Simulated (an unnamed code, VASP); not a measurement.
**Cross-check of Ga2SO between VASP and the unnamed code**

Aim: how closely do two programs agree when they are given the same cell, functional and k mesh? Of the first pair: The structure shown is the start of the unnamed-code relaxation below; VASP solves that cell, so the two are compared at the walk's first step.

Calculated with the unnamed code; plane waves, with VASP 6.6.1 beside it; PBE.

**1. The structure**

The cell holds 4 atoms: 2 Ga, 1 S and 1 O. Cell: a = 3.325 Å, b = 3.325 Å, c = 32.229 Å, α = 90.0°, β = 90.0°, γ = 60.0°. As first built, before any earlier steps moved the atoms or strained the cell (in the runner's words): the S of the upper face replaced by O in a single layer of GaS. Vacuum lies along c. The height across the vacuum is the one that the program set for its solve, not the one typed.

**2. The unnamed code: relaxation, PBE**

The unnamed code runs on its default PAW (the set named soft_2) files.

The two programs are compared at the cell with which this relaxation starts, whose forces are those of its first step.

input.yaml

```yaml
crystal:
  lattice:
    - [3.32504061, 0.0, 0.0]
    - [1.66252031, 2.87956963, 0.0]
    - [0.0, 0.0, 20.56739631]
  atoms:
    - { symbol: Ga, position: [0.66666667, 0.66666667, 0.55464821] }
    - { symbol: Ga, position: [0.66666667, 0.66666667, 0.44535179] }
    - { symbol: S, position: [0.33333333, 0.33333333, 0.39754954] }
    - { symbol: O, position: [0.0, 0.0, 0.60245046] }
  periodic: [true, true, false]
kpoints:
  mp_grid: { grid: [9, 9, 1] }
scf:
  occupations: { method: fermi_dirac, width: 0.05 }
hamiltonian:
  xc: pbe
  pseudopotentials: { kind: paw }
output:
  forces: true
  stress: true
relax:
  f_tol: 0.02
  max_steps: 50
  cell: {}
```

Launch:

```console
dft run input.yaml --threads 4 --pin off --max-ram 8192MiB --backend cpu --events-out ev --progress --plain --runs-dir out
```

Numbers of over 12 decimals in the logs are rounded to 6 here.

Log:

```text
Warning: crystal.periodic: the lattice vector that does not repeat stood 0.000° off the slab's normal, 20.567 Å along it as the deck builds it. The run solves the slab on a vector along the normal, 32.229 Å long, with every atom where it was (on the deck's vector they left 16.35 Å outside them, and the widest stretch free of ions among them is 2.25 Å). A fractional position that the run reports is one of the run's ce [...]
crystal.periodic: the lattice vector that does not repeat stood 0.000° off the slab's normal, 20.567 Å along it as the deck builds it. The run solves the slab on a vector along the normal, 32.229 Å long, with every atom where it was (on the deck's vector they left 16.35 Å outside them, and the widest stretch free of ions among them is 2.25 Å). A fractional position that the run reports is one of the run's cell, which [...]
Engine: dft, x86_64-unknown-linux-gnu
Pseudopotentials: kind: paw
Pseudopotential: Ga, paw, valence charge 13, recommended cutoff 420 eV (normal), Ga.paw
Pseudopotential: S, paw, valence charge 6, recommended cutoff 420 eV (normal), S.paw
Pseudopotential: O, paw, valence charge 6, recommended cutoff 420 eV (normal), O.paw
Functional definition: PBE
  parameter kappa = 0.804
  parameter beta = 0.066725
  exchange = pbe_x(kappa = kappa, mu = beta*pi^2/3)
  correlation = pbe_c(beta = beta)
Crystal: 4 atoms, lattice volume = 308.578 Å³
Basis set: ecut = 420 eV, 6095 PW (Γ), exchange–correlation on 48×48×432 points (8 copies of the dense FFT grid, shifted against one another)
Bands: 23, of which v1, the nominal top of the filled ones, is band 19 counted from 1 (18 counted from 0)
Symmetry: 6 space group operations
Space group: P3m1 (ITA 156), of the structure as read, at distance tolerance 6.8e-5 Å
k-points: 12 of 81 (time reversal used)
Non-local potential: Ga, projectors of the file, l = 0: 2, l = 1: 2, l = 2: 3, l = 3: 1
Non-local potential: S, projectors of the file, l = 0: 2, l = 1: 2, l = 2: 2
Non-local potential: O, projectors of the file, l = 0: 2, l = 1: 2, l = 2: 1
PAW form: soft (Blöchl's): semilocal exchange-correlation on the pseudo side does not see the compensation charge
PAW one-centre angular grid: Ga, 590 points (default); XC on 64 Gauss nodes
PAW one-centre angular grid: S, 110 points (default); XC on 64 Gauss nodes
PAW one-centre angular grid: O, 110 points (default); XC on 64 Gauss nodes
Initial density: superposition of atomic densities (neutral atoms: chi_scale 0, normalization atom), corrected by the library's trained network
Initial wavefunctions: pseudopotential atomic-orbital guess
Functional: x = pbe(κ = 0.804, μ = 0.219515), c = pbe(β = 0.066725)
[...]
Initial wavefunctions: pseudopotential atomic-orbital guess (no wavefunctions were taken with the density)
iter 1 solved again at ethr=7.23e-7 eV; its pass at ethr=3.10e-3 eV (dr2=2.75e-4 eV) is discarded
SCF iter   1: F=—  HF=-9036.735993 eV  |F-HF|=—  |Δ(HF+E_count)|=         —  Δρ=2.41e-4  dr2=6.91e-6  ethr=7.23e-7  ⟨swp⟩=5.1  Hψ=3005  notcnv=0
preconditioner: auto → Resta (q_TF=auto, 1.915 Å⁻¹)  ε∞=1.8  [insulator: Δε(μ)=1.371 eV  Ē_g=14.715 eV  σ=0.050 eV  W_gap=1.00  n_scr=18 (ndim 8)  ℏωp=12.8 eV  f_vac=0.762  D(μ)=0.00/eV (n_scr^D=0)  ε∞_Penn≈1.8  vacuum switching on, ρ_ref=1.6e-2 e/Å³]
SCF iter   2: F=—  HF=-9036.740617 eV  |F-HF|=—  |Δ(HF+E_count)|=   4.62e-3  Δρ=1.22e-4  dr2=4.14e-6  ethr=1.82e-8  ⟨swp⟩=3.2  Hψ=628  notcnv=0
SCF iter   3: F=—  HF=-9036.742400 eV  |F-HF|=—  |Δ(HF+E_count)|=   1.78e-3  Δρ=6.19e-5  dr2=5.01e-6  ethr=1.09e-8  ⟨swp⟩=3.3  Hψ=589  notcnv=0
SCF iter   4: F=—  HF=-9036.743121 eV  |F-HF|=—  |Δ(HF+E_count)|=   7.21e-4  Δρ=1.62e-5  dr2=1.41e-6  ethr=1.09e-8  ⟨swp⟩=2.4  Hψ=389  notcnv=0
SCF iter   5: F=—  HF=-9036.743220 eV  |F-HF|=—  |Δ(HF+E_count)|=   9.82e-5  Δρ=4.70e-6  dr2=2.11e-8  ethr=3.70e-9  ⟨swp⟩=2.4  Hψ=339  notcnv=0
SCF iter   6: F=—  HF=-9036.743234 eV  |F-HF|=—  |Δ(HF+E_count)|=   1.47e-5  Δρ=1.28e-6  dr2=2.38e-9  ethr=5.56e-11  ⟨swp⟩=3.7  Hψ=736  notcnv=0
SCF iter   7: F=—  HF=-9036.743235 eV  |F-HF|=—  |Δ(HF+E_count)|=   1.09e-6  Δρ=4.05e-7  dr2=4.49e-10  ethr=6.26e-12  ⟨swp⟩=2.2  Hψ=506  notcnv=0
SCF iter   8: F=—  HF=-9036.743235 eV  |F-HF|=—  |Δ(HF+E_count)|=   1.26e-7  Δρ=1.15e-7  dr2=3.50e-11  ethr=1.18e-12  ⟨swp⟩=3.4  Hψ=666  notcnv=0
SCF iter   9: F=-9036.743235 eV  HF=-9036.743235 eV  |F-HF|=2.71e-9  |Δ(HF+E_count)|=   3.81e-8  Δρ=3.27e-8  dr2=2.55e-12  ethr=1.00e-12  ⟨swp⟩=8.2  Hψ=1768  notcnv=0
SCF 6 converged in 9 iterations: F = -9036.743235 eV  dr2 = 2.55e-12
relax step   6: F+E_penalty+E_count = -9036.74323546 eV  Δ(F+E_penalty+E_count) = -3.099e-3 eV  max|allowed force component| = 3.617e-3 eV/Å  Δτ_max = 0.0000 Å  P = +0.066 N/m  Ω = 317.692 Å³  fix = [c, alpha, beta]  reactions: c +0.000 N/m  stress off target by 6.57e-2 N/m on what of the cell is left free  SCF on the basis re-selected at this cell (its energy is not comparable with the rows above)  (9 SCF iters)
[...]
relax step   7: F+E_penalty+E_count = -9036.74316647 eV  Δ(F+E_penalty+E_count) = +6.899e-5 eV  max|allowed force component| = 5.516e-4 eV/Å  Δτ_max = 0.0010 Å  P = +0.006 N/m  Ω = 318.006 Å³  energy of the carried Pulay correction = -9.209e-5 eV  fix = [c, alpha, beta]  reactions: c +0.000 N/m  (6 SCF iters, dr2 threshold 5.34e-9 eV, accepted)
[...]
relax step   8: F+E_penalty+E_count = -9036.74326450 eV  Δ(F+E_penalty+E_count) = -9.803e-5 eV  max|allowed force component| = 5.673e-4 eV/Å  Δτ_max = 0.0000 Å  P = +0.007 N/m  Ω = 318.006 Å³  fix = [c, alpha, beta]  reactions: c +0.000 N/m  stress off target by 7.08e-3 N/m on what of the cell is left free  SCF on the basis re-selected at this cell (its energy is not comparable with the rows above)  (7 SCF iters)
basis re-selected at this cell: Δ(F+E_penalty+E_count) = -9.803e-5 eV, ΔP = +0.001 N/m vs the last step (what re-selecting the basis moved, of the pressure what is left beyond the Pulay correction that the steps carried, after the strain that the cell walked since its last selection, with what the two solves' SCF thresholds leave and, on support functions, any second-order correction that the steps lacked; it is no m [...]
SCF converged after 7 iterations
Free energy (F): -9036.743265 eV
Harris-Foulkes:  -9036.743264 eV  (|F-HF|=1.70e-8)
Internal energy: -9036.743264 eV  (E = F + TS)
E sigma→0 (E₀):  -9036.743264 eV
Entropy (-TS):   -0.000000 eV (-0.000 meV/atom)
Fermi energy:    -5.359744 eV
--- Per-component energies (eV) ---
  E_band       = -614.967058
  E_kinetic    = 510.606795
  E_local      = -86103.519849  (includes V_loc(G=0)·N_el)
  E_nonlocal   = 929.519605
  E_hartree    = 42606.362801
  E_xc         = -307.347347
  E_vxc        = -295.324467  (∫ρ·V_xc dr)
  E_paw        = -4739.370556  (= ΣΔE_a)
  E_vpaw       = -868.977204  (= ΣTr[D̂ρ^β])
  E_aug_tail   = 0.002125  (compensation charges beyond the density's cutoff)
  E_ewald      = 38067.003162
  E_smearing   = -0.000000  (= −TS)
  E_closure    = -0.000000  (closes the sum)
  Σ components = -9036.743265   (vs F -9036.743265, Δ=0.00e0)
--- Forces (eV/Å), atoms counted from 1 ---
  atom   1  Ga     0.00000000     0.00000000    -0.00047614
  atom   2  Ga     0.00000000    -0.00000000    -0.00050086
  atom   3  S      0.00000000     0.00000000     0.00056679
  atom   4  O      0.00000000     0.00000000     0.00040834
  max |Σ_I F_I| component: 1.87e-6 eV/Å
--- 2D stress c σ (N/m, compression-positive) ---
        0.007079       0.000000       0.000000
        0.000000       0.007079       0.000000
        0.000000       0.000000       0.000000
  P = ½ c Tr σ = 0.0071 N/m
--- Relaxed structure (6 steps of the walk, 6 accepted, 2 SCFs on fresh bases) ---
  F+E_penalty+E_count = -9036.74326450 eV   max|allowed force component| = 5.673e-4 eV/Å   (the final SCF, on the basis selected at the relaxed cell)
  cell:  # Å, volume = 318.0061 Å³
    - [3.375453, -2.930518349693276e-9, 0]
    - [1.687726, 2.923228, 0]
    - [0, 0, 32.228557]
  atoms:
    - { symbol: Ga, position: [0.666667, 0.666667, 0.362529] }
    - { symbol: Ga, position: [0.666667, 0.666667, 0.285471] }
    - { symbol: S, position: [0.333333, 0.333333, 0.248243] }
    - { symbol: O, position: [-2.422550403003085e-19, -1.4708403167720014e-17, 0.380102] }
```

The job ended after 16 s (4 threads of AMD EPYC 7R13 (Zen 3), shared host; peak memory 0.65 GiB).

The column dr2 measures how far the density is from self-consistency, as an energy; F and HF (Harris–Foulkes) agree once it is small.

**3. VASP: single point, PBE, start cell, pair 1**

The same cell, functional, mesh and smearing now go to VASP, with its own data sets.

Lines of VASP's logs that name or quote its potential files are left out.

INCAR

```
SYSTEM = Ga2SO
PREC = Accurate
ENCUT = 520
EDIFF = 1E-06
NELM = 120
ISMEAR = -1
SIGMA = 0.05
LREAL = .FALSE.
ALGO = Normal
GGA = PE
NBANDS = 25
LORBIT = 11
LWAVE = .FALSE.
LCHARG = .FALSE.
ISIF = 2
LDIPOL = .TRUE.
IDIPOL = 3
DIPOL = 0.5 0.5 0.319
LVHAR = .TRUE.
LASPH = .TRUE.
GGA_COMPAT = .FALSE.
EFERMI = MIDGAP
NELMDL = -8
KPAR = 2
```

POSCAR

```
Ga2SO
1.0
    3.3250410000      0.0000000000      0.0000000000
    1.6625200000      2.8795700000      0.0000000000
    0.0000000000      0.0000000000     32.2285570000
Ga S O
2 1 1
Direct
    0.6666668248      0.6666665509      0.3539615503
    0.6666668248      0.6666665509      0.2842115147
    0.3333331752      0.3333334491      0.2537054017
    0.0000000000      0.0000000000      0.3844676322
```

KPOINTS

```
Automatic mesh
0
Gamma
9 9 1
0 0 0
```

The projector-augmented-wave data sets are Ga_d, S and O (PBE family, release 64).

Launch:

```console
mpirun -np 2 vasp_std
```

Log:

```text
[banner, memory and clock lines left out]
running    2 mpi-ranks, on    1 nodes
 distrk:  each k-point on    1 cores,    2 groups
 distr:  one band on    1 cores,    1 groups

 POSCAR found type information on POSCAR GaS O
 POSCAR found :  3 types and       4 ions
 LDA part: xc-table for (Slater+PW92), standard interpolation
 POSCAR, INCAR and KPOINTS ok, starting setup
 FFT: planning ... GRIDC
 FFT: planning ... GRID_SOFT
 FFT: planning ... GRID
 WAVECAR not read
 entering main loop
       N       E                     dE             d eps       ncg     rms          rms(c)
DAV:   1     0.283681574673E+03    0.28368E+03   -0.17112E+04   688   0.139E+03
DAV:   2     0.265061459721E+02   -0.25718E+03   -0.24878E+03   787   0.306E+02
DAV:   3    -0.173248700011E+02   -0.43831E+02   -0.43458E+02   717   0.125E+02
DAV:   4    -0.195626668176E+02   -0.22378E+01   -0.22276E+01   935   0.323E+01
DAV:   5    -0.196022118640E+02   -0.39545E-01   -0.39500E-01   792   0.370E+00
DAV:   6    -0.196033886299E+02   -0.11768E-02   -0.11759E-02   952   0.710E-01
DAV:   7    -0.196034230385E+02   -0.34409E-04   -0.34393E-04   784   0.105E-01
DAV:   8    -0.196034241929E+02   -0.11545E-05   -0.11542E-05   920   0.202E-02    0.119E+01
DAV:   9    -0.177926246625E+02    0.18108E+01   -0.14095E+01   976   0.356E+01    0.783E+00
DAV:  10    -0.174528394366E+02    0.33979E+00   -0.57652E+00   936   0.151E+01    0.461E+00
DAV:  11    -0.174078238144E+02    0.45016E-01   -0.11161E+00   836   0.106E+01    0.803E-01
DAV:  12    -0.174030668766E+02    0.47569E-02   -0.14717E-01   813   0.401E+00    0.564E-01
DAV:  13    -0.174032789134E+02   -0.21204E-03   -0.18512E-02   808   0.932E-01    0.343E-01
DAV:  14    -0.174019952070E+02    0.12837E-02   -0.72696E-03   896   0.913E-01    0.126E-01
[...]
DAV:  19    -0.174025661937E+02   -0.95285E-04   -0.14897E-05   711   0.400E-02    0.116E-02
DAV:  20    -0.174026396077E+02   -0.73414E-04   -0.83359E-06   660   0.284E-02    0.434E-03
DAV:  21    -0.174026620818E+02   -0.22474E-04   -0.18024E-06   576   0.101E-02    0.157E-03
DAV:  22    -0.174026730095E+02   -0.10928E-04   -0.80055E-07   573   0.119E-02    0.108E-03
DAV:  23    -0.174026865621E+02   -0.13553E-04   -0.59649E-07   508   0.710E-03    0.129E-03
DAV:  24    -0.174026889121E+02   -0.23499E-05   -0.12367E-07   581   0.379E-03    0.100E-03
DAV:  25    -0.174026932275E+02   -0.43155E-05   -0.22025E-07   504   0.344E-03    0.413E-04
DAV:  26    -0.174026941753E+02   -0.94775E-06   -0.31886E-08   522   0.284E-03
   1 F= -.17402694E+02 E0= -.17402694E+02  d E =-.198664E-10
```

(Continued in part 2 of 2.)

[Lines on the potential files, build, host, timing and source positions are cut from VASP's logs without a mark.]

[Logs are printed without paths, hosts, clocks, repeated set-up lines and the standing remarks that a program may print on its own settings, such as how far it seeks lower states.]

[Hosts, paths, dates, database ids (printed as entryN), source tags and the programs' standing remarks are cut or masked in the printed files.]

[VASP runs that did not converge can be left out without a line of their own.]
